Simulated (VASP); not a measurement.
# Yb2CdPd2 (P4/mbm) in VASP: a series of runs, part 2 of 2

VASP 6.6.1. The steps go on from the part before.

### Step 3. Single point, PBE

This run uses another cell than the first one, of 22.39 Å³/atom, 0.996 times its volume.

File INCAR:

```
  PREC = Accurate
  ENCUT = 520
  EDIFF = 1E-6
  ISMEAR = 0
  SIGMA = 0.1
  LREAL = F
  LASPH = T
  NELM = 80
  ALGO = Normal
  ISIF = 2
  LWAVE = F
  LCHARG = T
  GGA = PE
  LELF = T
  LVHAR = T
  NBANDS = 91
```

File KPOINTS:

```
Automatic mesh
0
Gamma
  4 4 4
```

File POSCAR:

```
Yb2CdPd2
1.0
    7.5195752100      0.0000000000      0.0000000000
    0.0000000000      7.5195752100      0.0000000000
    0.0000000000      0.0000000000      3.9596764900
Cd Pd Yb
2 4 4
Direct
    0.0000000000      0.0000000000      0.0000000000
    0.5000000000      0.5000000000      0.0000000000
    0.3660680000      0.1339320000      0.0000000000
    0.8660680000      0.3660680000      0.0000000000
    0.1339320000      0.6339320000      0.0000000000
    0.6339320000      0.8660680000      0.0000000000
    0.3338220000      0.8338220000      0.5000000000
    0.8338220000      0.6661780000      0.5000000000
    0.1661780000      0.3338220000      0.5000000000
    0.6661780000      0.1661780000      0.5000000000
```

Potentials or basis: VASP PAW PBE potentials, release 64 (Cd, Pd, Yb).

Started as:

```
$ cat potpaw_PBE.64/Cd/POTCAR potpaw_PBE.64/Pd/POTCAR potpaw_PBE.64/Yb/POTCAR > POTCAR
$ mpirun -np 1 vasp_std > vasp.out
```

OUTCAR:

```text
PREC = Accurate
   ENCUT = 520
   EDIFF = 1E-6
   ISMEAR = 0
   LREAL = F
   LASPH = T
   NELM = 80
   ISIF = 2
   GGA = PE

 ion  position               nearest neighbor table
   1  0.000  0.000  0.000-   3 2.93   4 2.93   5 2.93   6 2.93   7 3.43   8 3.43   9 3.43  10 3.43
                             7 3.43   8 3.43   9 3.43  10 3.43
   2  0.500  0.500  0.000-   3 2.93   4 2.93   5 2.93   6 2.93   7 3.43   8 3.43   9 3.43  10 3.43
                             7 3.43   8 3.43   9 3.43  10 3.43
   3  0.366  0.134  0.000-   6 2.85   9 2.90   9 2.90   2 2.93   1 2.93  10 3.01   7 3.01   7 3.01
                            10 3.01
   4  0.866  0.366  0.000-   5 2.85  10 2.90  10 2.90   2 2.93   1 2.93   8 3.01   8 3.01   9 3.01
                             9 3.01
   5  0.134  0.634  0.000-   4 2.85   7 2.90   7 2.90   2 2.93   1 2.93   9 3.01   8 3.01   8 3.01
                             9 3.01
   6  0.634  0.866  0.000-   3 2.85   8 2.90   8 2.90   2 2.93   1 2.93  10 3.01   7 3.01   7 3.01
                            10 3.01
   7  0.334  0.834  0.500-   5 2.90   5 2.90   6 3.01   3 3.01   3 3.01   6 3.01   2 3.43   2 3.43
                             1 3.43   1 3.43  10 3.53
   8  0.834  0.666  0.500-   6 2.90   6 2.90   4 3.01   4 3.01   5 3.01   5 3.01   2 3.43   2 3.43
[... 1900 lines left out ...]
     91       7.6931      0.00000

------------------------ aborting loop because EDIFF is reached ----------------------------------------

  FORCE on cell =-STRESS in cart. coord.  units (eV):
  Direction    XX          YY          ZZ          XY          YZ          ZX
  --------------------------------------------------------------------------------------
  -------------------------------------------------------------------------------------
  Total        1.0246882      1.0246882     -3.0225292      0.0000000      0.0000000     -0.0000000
  in kB        7.3325663      7.3325663    -21.6289169      0.0000000      0.0000000     -0.0000000
  external PRESSURE =      -2.3212615 kB  Pullay stress =       0.0000000 kB

 VOLUME and BASIS-vectors are now :
 -----------------------------------------------------------------------------
  energy-cutoff  :      520.00
  volume of cell :      223.90
      direct lattice vectors                 reciprocal lattice vectors
     7.519575210  0.000000000  0.000000000     0.132986236  0.000000000  0.000000000
     0.000000000  7.519575210  0.000000000     0.000000000  0.132986236  0.000000000
     0.000000000  0.000000000  3.959676490     0.000000000  0.000000000  0.252545884

 POSITION                                       TOTAL-FORCE (eV/Angst)
 -----------------------------------------------------------------------------------
      0.00000      0.00000      0.00000         0.000000      0.000000      0.000000
      3.75979      3.75979      0.00000         0.000000      0.000000      0.000000
      2.75268      1.00711      0.00000         0.041599     -0.041599     -0.000000
      6.51246      2.75268      0.00000         0.041599      0.041599      0.000000
      1.00711      4.76690      0.00000        -0.041599     -0.041599     -0.000000
      4.76690      6.51246      0.00000        -0.041599      0.041599      0.000000
      2.51020      6.26999      1.97984        -0.038452     -0.038452      0.000000
      6.26999      5.00938      1.97984        -0.038452      0.038452     -0.000000
      1.24959      2.51020      1.97984         0.038452     -0.038452      0.000000
      5.00938      1.24959      1.97984         0.038452      0.038452      0.000000
 -----------------------------------------------------------------------------------
    total drift:                                0.000000      0.000000      0.000000

  FREE ENERGIE OF THE ION-ELECTRON SYSTEM (eV)
  ---------------------------------------------------
  free  energy   TOTEN  =       -43.5335463123 eV

  energy  without entropy=      -43.4761518008  energy(sigma->0) =      -43.50484906
```

OSZICAR:

```text
N       E                     dE             d eps       ncg     rms          rms(c)
DAV:   1     0.292847540168E+04    0.29285E+04   -0.42262E+04  5380   0.116E+04
DAV:   2     0.841567648375E+03   -0.20869E+04   -0.19894E+04  5480   0.253E+03
DAV:   3     0.137834896369E+03   -0.70373E+03   -0.66865E+03  4508   0.598E+02
[... 12 lines left out ...]
DAV:  68    -0.435337637024E+02   -0.18439E-03   -0.62785E-04  4829   0.413E-01    0.496E-01
DAV:  69    -0.435335436724E+02    0.22003E-03   -0.19983E-04  4624   0.406E-01    0.305E-01
DAV:  70    -0.435335576985E+02   -0.14026E-04   -0.12481E-04  5944   0.556E-02    0.252E-01
DAV:  71    -0.435335530946E+02    0.46039E-05   -0.77822E-06  3960   0.426E-02    0.706E-02
DAV:  72    -0.435335459931E+02    0.71015E-05   -0.66253E-06  2812   0.731E-02    0.415E-02
DAV:  73    -0.435335463123E+02   -0.31920E-06   -0.71149E-07  1951   0.294E-02
   1 F= -.43533546E+02 E0= -.43504849E+02  d E =-.573945E-01
```

It took 27 min on 1 thread of Intel Xeon 6975P-C (Granite Rapids), shared host; peak memory 0.48 GiB.

Results:

* Free energy: -43.5335 eV
* Pressure: -0.2 GPa
* Largest force: 0.059 eV/Å
* Band gap on the k mesh: none (metal or under the smearing width)

Forces in eV/Å, atoms in the order of the input:
```
Cd   0.000  0.000  0.000
Cd   0.000  0.000  0.000
Pd   0.042 -0.042  0.000
Pd   0.042  0.042  0.000
Pd  -0.042 -0.042  0.000
Pd  -0.042  0.042  0.000
Yb  -0.038 -0.038  0.000
Yb  -0.038  0.038  0.000
Yb   0.038 -0.038  0.000
Yb   0.038  0.038  0.000
```

Stress tensor (GPa, compression positive):
```
 0.73  0.00  0.00
 0.00  0.73  0.00
 0.00  0.00 -2.16
```

Caveat: the k mesh is coarse (spacing up to 0.40 Å⁻¹), so the values aren't converged; without U or exact exchange the f levels are misplaced, which can shift volumes.
